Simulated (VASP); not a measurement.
# Sn3Bi (Fm-3m) in VASP: further runs, part 2 of 2

VASP 6.6.1. Earlier steps stand in the parts before.

### 4 Single point, PBEsol

This run uses another cell than the first one, of 30.03 Å³/atom, 1.053 times its volume.

File INCAR:

```
PREC = Accurate
ENCUT = 520
EDIFF = 1E-7
ISMEAR = -1
SIGMA = 0.1
LREAL = F
LASPH = T
NELM = 60
ALGO = Normal
ISIF = 2
LWAVE = F
LCHARG = F
GGA = PS
NBANDS = 36
```

File KPOINTS:

```
Automatic mesh
0
Gamma
  5 5 5
```

File POSCAR:

```
Sn3Bi
1.0
    0.0000000000      3.9162622998      3.9162622998
    3.9162622998      0.0000000000      3.9162622998
    3.9162622998      3.9162622998      0.0000000000
Sn Bi
3 1
Direct
    0.0000000000      0.0000000000      0.0000000000
    0.2500000000      0.2500000000      0.2500000000
    0.7500000000      0.7500000000      0.7500000000
    0.5000000000      0.5000000000      0.5000000000
```

Potentials or basis: VASP PAW PBE potentials, release 64 (Sn_d, Bi_d).

Run with:

```bash
$ cat potpaw_PBE.64/Sn_d/POTCAR potpaw_PBE.64/Bi_d/POTCAR > POTCAR
$ mpirun -np 1 vasp_std > vasp.out
```

OUTCAR:

```text
PREC = Accurate
   ENCUT = 520
   EDIFF = 1E-7
   ISMEAR = -1
   LREAL = F
   LASPH = T
   NELM = 60
   ISIF = 2
   GGA = PS

 ion  position               nearest neighbor table
   1  0.000  0.000  0.000-   2 3.39   3 3.39   3 3.39   3 3.39   3 3.39   2 3.39   2 3.39   2 3.39

   2  0.250  0.250  0.250-   1 3.39   4 3.39   1 3.39   1 3.39   1 3.39   4 3.39   4 3.39   4 3.39

   3  0.750  0.750  0.750-   1 3.39   4 3.39   4 3.39   4 3.39   4 3.39   1 3.39   1 3.39   1 3.39

   4  0.500  0.500  0.500-   2 3.39   3 3.39   2 3.39   2 3.39   2 3.39   3 3.39   3 3.39   3 3.39

  LATTYP: Found a face centered cubic cell.
 ALAT       =     7.8325245996

  Lattice vectors:

 A1 = (   0.0000000000,   3.9162622998,   3.9162622998)
 A2 = (   3.9162622998,   0.0000000000,   3.9162622998)
 A3 = (   3.9162622998,   3.9162622998,   0.0000000000)

Analysis of symmetry for initial positions (statically):
=====================================================================
 Subroutine PRICEL returns:
 Original cell was already a primitive cell.

[... 156 lines left out ...]

  energy without entropy =      -16.51325676  energy(sigma->0) =      -16.58081410

 E-fermi :   6.9317     XC(G=0): -10.1865

 val. band max:        6.9307740596   @ k =   0.2000   0.2000   0.0000
 cond. band min:       7.0027564210   @ k =   0.2000   0.0000   0.0000
 fundamental gap:      0.0719823614
 Fermi energy:         6.9316578299

 k-point     1 :       0.0000    0.0000    0.0000
  band No.  band energies     occupation
      1     -15.6461      2.00000
      2     -15.6461      2.00000
      3     -15.6461      2.00000
      4     -15.6359      2.00000
      5     -15.6359      2.00000
      6     -14.2746      2.00000
[... 379 lines left out ...]
     35      11.5062      0.00000
     36      11.6485      0.00000

------------------------ aborting loop because EDIFF is reached ----------------------------------------

  FORCE on cell =-STRESS in cart. coord.  units (eV):
  Direction    XX          YY          ZZ          XY          YZ          ZX
  --------------------------------------------------------------------------------------
  -------------------------------------------------------------------------------------
  Total       -2.8372180     -2.8372180     -2.8372180     -0.0000000      0.0000000      0.0000000
  in kB      -37.8405963    -37.8405963    -37.8405963     -0.0000000      0.0000000      0.0000000
  external PRESSURE =     -37.8405963 kB  Pullay stress =       0.0000000 kB

 VOLUME and BASIS-vectors are now :
 -----------------------------------------------------------------------------
  energy-cutoff  :      520.00
  volume of cell :      120.13
      direct lattice vectors                 reciprocal lattice vectors
     0.000000000  3.916262300  3.916262300    -0.127672756  0.127672756  0.127672756
     3.916262300  0.000000000  3.916262300     0.127672756 -0.127672756  0.127672756
     3.916262300  3.916262300  0.000000000     0.127672756  0.127672756 -0.127672756

 POSITION                                       TOTAL-FORCE (eV/Angst)
 -----------------------------------------------------------------------------------
      0.00000      0.00000      0.00000         0.000000     -0.000000     -0.000000
      1.95813      1.95813      1.95813        -0.000000      0.000000      0.000000
      5.87439      5.87439      5.87439         0.000000     -0.000000     -0.000000
      3.91626      3.91626      3.91626         0.000000     -0.000000     -0.000000
 -----------------------------------------------------------------------------------
    total drift:                               -0.000000     -0.000000      0.000000

  FREE ENERGIE OF THE ION-ELECTRON SYSTEM (eV)
  ---------------------------------------------------
  free  energy   TOTEN  =       -16.6483714423 eV

  energy  without entropy=      -16.5132567650  energy(sigma->0) =      -16.58081410
```

OSZICAR:

```text
N       E                     dE             d eps       ncg     rms          rms(c)
DAV:   1     0.593753768464E+03    0.59375E+03   -0.28740E+04   724   0.229E+03
DAV:   2     0.609198366812E+02   -0.53283E+03   -0.52594E+03   720   0.582E+02
DAV:   3    -0.129238587674E+02   -0.73844E+02   -0.73043E+02   820   0.205E+02
DAV:   4    -0.165650403450E+02   -0.36412E+01   -0.36160E+01   804   0.480E+01
DAV:   5    -0.167071004749E+02   -0.14206E+00   -0.14203E+00   980   0.898E+00    0.199E+00
DAV:   6    -0.166604981476E+02    0.46602E-01   -0.10109E-01   860   0.304E+00    0.105E+00
DAV:   7    -0.166489100458E+02    0.11588E-01   -0.44617E-02   832   0.207E+00    0.223E-01
DAV:   8    -0.166483714972E+02    0.53855E-03   -0.31914E-03   924   0.751E-01    0.492E-02
DAV:   9    -0.166483670152E+02    0.44820E-05   -0.31770E-04   928   0.245E-01    0.119E-02
DAV:  10    -0.166483725556E+02   -0.55404E-05   -0.49463E-05   876   0.615E-02    0.616E-03
DAV:  11    -0.166483718671E+02    0.68853E-06   -0.29450E-06  1144   0.263E-02    0.295E-03
DAV:  12    -0.166483712604E+02    0.60669E-06   -0.74030E-07   840   0.126E-02    0.717E-04
DAV:  13    -0.166483714117E+02   -0.15131E-06   -0.39841E-07   632   0.927E-03    0.273E-04
DAV:  14    -0.166483714423E+02   -0.30584E-07   -0.42946E-08   396   0.259E-03
   1 F= -.16648371E+02 E0= -.16580814E+02  d E =-.135115E+00
```

stdout:

```text
POSCAR found type information on POSCAR SnBi
 POSCAR found :  2 types and       4 ions
 scaLAPACK will be used
 -----------------------------------------------------------------------------
|                                                                             |
|                                                                             |
|     You enforced a specific xc type in the INCAR file but a different       |
|     I HOPE YOU KNOW WHAT YOU ARE DOING!                                     |
|                                                                             |
 -----------------------------------------------------------------------------

 LDA part: xc-table for (Slater+PW92), standard interpolation
 POSCAR, INCAR and KPOINTS ok, starting setup
 FFT: planning ... GRIDC
 FFT: planning ... GRID_SOFT
 FFT: planning ... GRID
 WAVECAR not read
 entering main loop
```

Wall time 45 s (1 thread of AMD EPYC 7R13 (Zen 3), shared host); peak memory 0.23 GiB.

What came out:

| Quantity | Value |
| --- | --- |
| Free energy | -16.6484 eV |
| Pressure | -3.8 GPa |
| Band gap on the k mesh | none (metal or under the smearing width) |

Caveat: the PAW data sets were made with another functional, which shifts forces and pressure a little; spin-orbit coupling is left out, which moves the levels of the heavy elements.

### 5 Single point, PBEsol

This run uses another cell than the first one, of 30.79 Å³/atom, 1.080 times its volume.

File INCAR:

```
SYSTEM = Sn3Bi
PREC     = Accurate       ! precision mode
ENCUT    = 520            ! plane-wave cutoff, eV
EDIFF    = 1E-6           ! SCF threshold, eV
ISMEAR   = -1             ! smearing method
SIGMA    = 0.1            ! smearing width, eV
LREAL    = .FALSE.        ! projectors in reciprocal space
LASPH    = .TRUE.         ! aspherical terms in the spheres
NELM     = 80             ! most SCF steps
ALGO     = Normal         ! electronic algorithm
ISIF     = 2              ! what is computed and relaxed
LWAVE    = .FALSE.        ! write WAVECAR
LCHARG   = .TRUE.         ! write CHGCAR
GGA      = PS             ! functional
LELF     = .TRUE.         ! ELF
LVHAR    = .TRUE.       
NBANDS   = 36             ! bands
```

File KPOINTS:

```
Automatic mesh
0
G
  5 5 5
  0 0 0
```

File POSCAR:

```
Sn3Bi
1.0
    0.0000000000      3.9490358930      3.9490358930
    3.9490358930      0.0000000000      3.9490358930
    3.9490358930      3.9490358930      0.0000000000
Sn Bi
3 1
Direct
    0.0000000000      0.0000000000      0.0000000000
    0.2500000000      0.2500000000      0.2500000000
    0.7500000000      0.7500000000      0.7500000000
    0.5000000000      0.5000000000      0.5000000000
```

Run with:

```bash
$ cat potpaw_PBE.64/Sn_d/POTCAR potpaw_PBE.64/Bi_d/POTCAR > POTCAR
$ mpirun -np 1 vasp_std > vasp.out
```

It took 39 s on 1 thread of AMD EPYC 7R13 (Zen 3), shared host; peak memory 0.23 GiB.

The run converged. Its results:

| Quantity | Value |
| --- | --- |
| Free energy | -16.5702 eV |
| Pressure | -4.6 GPa |
| Band gap on the k mesh | none (metal or under the smearing width) |

Levels at points of the mesh, in eV from the Fermi level:
```tsv
k point	band 25	band 26	band 27	band 28	band 29	band 30	band 31	band 32	band 33	band 34
(0.00, 0.00, 0.00)	-1.64	-1.64	-1.64	-1.05	-1.05	-1.05	-0.42	-0.42	-0.42	3.98
```

Caveat: the PAW data sets were made with another functional, which shifts forces and pressure a little; spin-orbit coupling is left out, which moves the levels of the heavy elements.

### 6 The runs side by side

| cell | gap on the mesh (eV) | pressure (GPa) |
| --- | --- | --- |
| Fm-3m, 28.51 Å³/atom | none | -1.8 |
| Fm-3m, 29.27 Å³/atom | none | -2.9 |
| Fm-3m, 30.03 Å³/atom | none | -3.8 |
| Fm-3m, 30.79 Å³/atom | none | -4.6 |

Alike in all rows: task single point; level PBEsol; potentials or basis VASP PAW PBE potentials, release 64 (Sn_d, Bi_d); no spin polarisation; k mesh 5 × 5 × 5; cutoff (eV) 520; smearing fermi-dirac 0.1 eV.

Every run on the cell as given and a fine mesh finds a metal.

Caveats: the PAW data sets were made with another functional, which shifts forces and pressure a little; spin-orbit coupling is left out, which moves the levels of the heavy elements.

Absolute energies hang on the potentials; compare differences alone.
